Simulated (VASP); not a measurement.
# AlAs: excitons from the Bethe-Salpeter equation, part 4 of 4

Wanted: the lowest vertical excitons of AlAs and its absorption. The cell is of the zinc-blende type, one of the forms listed for this formula. The start is a cell from a database of measured crystal structures.

VASP 6.6.1, plane waves and PAW; the level of theory is named at each step.

So far, lowest excitation (eV): step 5 (BSE, Tamm-Dancoff, BSE on G0W0 on LDA) 2.76; step 6 (without the electron-hole attraction) 2.92; step 7 (triplet excitons) 2.76.

### 8. Independent quasiparticles

This step: BSE on G0W0 on LDA, independent quasiparticles; plane waves and PAW (As_GW, Al_GW) (VASP 6.6.1).

With LADDER and LHARTREE off the pairs don't interact at all, so the lowest line must equal the direct gap.

Input file INCAR:

```
SYSTEM = AlAs
PREC = Accurate
ENCUT = 300
ISMEAR = 0
SIGMA = 0.01
LREAL = .FALSE.
GGA = CA
NBANDS = 104
ALGO = BSE
NBANDSO = 4
NBANDSV = 2
OMEGAMAX = 25
NEDOS = 1000
CSHIFT = 0.1
PRECFOCK = Fast
LWAVE = .FALSE.
LCHARG = .FALSE.
ENCUTGW = 100
ANTIRES = 0
LADDER = .FALSE.
LHARTREE = .FALSE.
```

Input file POSCAR:

```
AlAs
1.0
    0.0000000000      2.8304000000      2.8304000000
    2.8304000000      0.0000000000      2.8304000000
    2.8304000000      2.8304000000      0.0000000000
As Al
1 1
Direct
    0.7500000000      0.7500000000      0.7500000000
    0.0000000000      0.0000000000      0.0000000000
```

Input file KPOINTS:

```
Automatic mesh
0
Gamma
8 8 8
0 0 0
```

PAW data sets: As_GW and Al_GW (LDA family, release 64).

Command:

```bash
mpirun -np 8 vasp_std
```

The program printed:

```text
[banner, memory and clock lines left out]
 LDA part: xc-table for (Slater(with rela. corr.)+CA(PZ))
 , standard interpolation
 found WAVECAR, reading the header
 POSCAR, INCAR and KPOINTS ok, starting setup
 FFT: planning ... GRIDC
 FFT: planning ... GRID_SOFT
 FFT: planning ... GRID
 reading WAVECAR
 the WAVECAR file was read successfully
 initial charge from wavefunction
 available memory per node:     37.00 GB, setting MAXMEM to     37884

 Doing            0  frequencies on each core in blocks of            0
 parallelization over k-points
 Using distributed matrix
 Using distributed eigensolver
 allocating two-electron 4 orbital integral table    4    2    4    2
 BSE setting up matrix
 available memory per node:     36.83 GB, setting MAXMEM to     37717
 Calculate matrix elements of the BSE Hamiltonian:
 Workload is divided into blocks of two-electron 4 orbital integrals computed in
  parallel.
 Each block/integral has dimensions  of (   4,   2,   4,   2) orbitals
 Total number of blocks/integrals:               131328
 Number of spins:                                     1
 Number of kpoints:                                 512
 Spin channel:                                        1
  Number of blocks of unoccupied bands:               1
  Number of blocks of occupied bands:                 1
 Number of rows/columns of blocks:                  512

                                                        Time (sec)
               Integrals                 Ranks       Real         CPU
  [         1 -       4096/    131328]     8         0.06        0.00
  [      4097 -       8192/    131328]     8         0.12        0.00
  [      8193 -      12288/    131328]     8         0.17        0.00
  [     12289 -      16384/    131328]     8         0.23        0.00
  [     16385 -      20480/    131328]     8         0.29        0.00
  [     20481 -      24576/    131328]     8         0.35        0.00
  [     24577 -      28672/    131328]     8         0.41        0.00
  [     28673 -      32768/    131328]     8         0.47        0.00
  [     32769 -      36864/    131328]     8         0.52        0.00
  [     36865 -      40960/    131328]     8         0.58        0.00
  [     40961 -      45056/    131328]     8         0.64        0.00
  [     45057 -      49152/    131328]     8         0.70        0.00
  [     49153 -      53248/    131328]     8         0.75        0.00
  [     53249 -      57344/    131328]     8         0.81        0.00
  [     57345 -      61440/    131328]     8         0.87        0.00
  [     61441 -      65536/    131328]     8         0.93        0.00
  [     65537 -      69632/    131328]     8         0.98        0.00
  [     69633 -      73728/    131328]     8         1.04        0.00
  [     73729 -      77824/    131328]     8         1.10        0.00
  [     77825 -      81920/    131328]     8         1.16        0.00
  [     81921 -      86016/    131328]     8         1.22        0.00
  [     86017 -      90112/    131328]     8         1.27        0.00
  [     90113 -      94208/    131328]     8         1.33        0.00
  [     94209 -      98304/    131328]     8         1.40        0.00
  [     98305 -     102400/    131328]     8         1.46        0.00
  [    102401 -     106496/    131328]     8         1.52        0.00
  [    106497 -     110592/    131328]     8         1.58        0.00
  [    110593 -     114688/    131328]     8         1.63        0.00
  [    114689 -     118784/    131328]     8         1.69        0.00
  [    118785 -     122880/    131328]     8         1.75        0.00
  [    122881 -     126976/    131328]     8         1.81        0.00
  [    126977 -     131072/    131328]     8         1.86        0.00
  [    131073 -     131328/    131328]     8         1.87        0.00

[... 7 parts as in an earlier step ...]
```

Run time: 7.8 s. Hardware: 8 MPI ranks of Intel Xeon 6975P-C (Granite Rapids), shared host; peak memory 2.8 GiB.

OUTCAR, selected parts (step 8):

```text
   NELECT =       8.0000    total number of electrons

 E-fermi :   4.0470

[... 8 parts as in an earlier step ...]

[... 2 further parts left out ...]
```

Numbers from this step:

```
lowest excitation : 2.917 eV
```

The imaginary dielectric function, xx has structure finer than the step of the table below, so its rows give means over 1 eV, whole bins alone (the curve runs from 0 to 25 eV). Peaks (eV: height): 3.8: 20.9, 4.8: 40.1, 6.1: 16.5.

From 4 filled and 2 empty bands alone, without any pair above OMEGAMAX = 25 eV, so strength is missing wherever others contribute; lines are broadened by CSHIFT, which also makes the tail under the first line. The imaginary dielectric function, xx by photon energy; means over each step:

```tsv
photon energy (eV)	imaginary dielectric function, xx
1	0.0755
2	0.246
3	1.75
4	11.2
5	22.6
6	11.7
7	5.18
8	1.53
9	0.898
10	0.310
11	0.167
12	0.0591
13	0.0497
14	0.0741
15	0.0597
16	0.0435
17	0.0156
18	0.00876
19	0.00702
20	0.00583
21	0.00491
22	0.00419
23	0.00361
```

The lowest excitation lies at 2.917 eV, +153 meV against the Tamm-Dancoff singlet. Peak heights aren't converged with the mesh, least of all at the onset.

### 9. Summary

This step: BSE on G0W0 on LDA; plane waves and PAW (VASP 6.6.1).

Derived from the runs above.

Cost is wall time times ranks on a shared host, for this step alone, without the steps before it. Excitations by level:

```tsv
level	first excitation (eV)	cost (core minutes)
BSE, Tamm-Dancoff	2.764	3.2
without the electron-hole attraction	2.919	2.03
triplet excitons	2.76	2.27
independent quasiparticles	2.917	1.04
```

### 10. Results

```yaml
bse_tamm_dancoff: lowest vertical excitation 2.764 eV; direct gap 2.917 eV
without_the_electron_hole_attraction: lowest vertical excitation 2.919 eV; direct gap 2.917 eV
triplet_excitons: lowest vertical excitation 2.760 eV, dark by spin; direct gap 2.917 eV
independent_quasiparticles: lowest vertical excitation 2.917 eV; direct gap 2.917 eV
```

The Bethe-Salpeter equation puts the lowest vertical singlet excitation at 2.764 eV, 0.15 eV below the direct gap of 2.917 eV; the states within 10 meV of it carry 13 % of the strength of the strongest such group among the lowest 40 states. The attraction moves the centre of weight of eps2 xx over the computed range by -0.86 eV against the run without the attraction, a shift that holds the same mesh error. The lowest triplet lies 4 meV below the lowest singlet. The binding energy was not obtained: in a well-screened crystal the exciton spreads over many cells, and on this mesh its distance from the gap is set by the mesh and is far too large. On such a mesh the heights of single peaks aren't converged either. Bands, response cutoff and mesh of the GW step weren't tested in this session. Only vertical pairs enter; the least gap on the mesh is indirect, 1.913 eV, and its phonon-assisted absorption is absent. Only the bands set by NBANDSO and NBANDSV form pairs, and any pair above OMEGAMAX = 25 eV is dropped, so the spectrum is that of this window; the window can cut degenerate bands. Spin-orbit coupling is left out; with As in the cell it can split or shift band edges, by an amount that depends on which atoms form them and isn't tested here. Not tabulated here, as repeats of values shown or as unfit to read for their mesh, reference level or band range: eps2 curves (empty bands); eps1 curves and static values (BSE, empty bands, independent quasiparticles, without the electron-hole attraction); exciton binding energies (BSE, triplet excitons); line lists of runs without attraction (independent quasiparticles, without the electron-hole attraction).

[Lines on the potential files, build, host, timing and source positions are cut from VASP's logs without a mark.]

[Logs are printed without paths, hosts, clocks, repeated set-up lines and the standing remarks that a program may print on its own settings, such as how far it seeks lower states.]

[Hosts, paths, dates, database ids (printed as entryN), source tags and the programs' standing remarks are cut or masked in the printed files.]

[Pressures printed for these runs are not shown converged in the cutoff: they can be off by several GPa and have the wrong sign.]

[In band tables of VASP the shares of atoms and orbitals are scaled to a sum of 1 inside the atoms' spheres.]
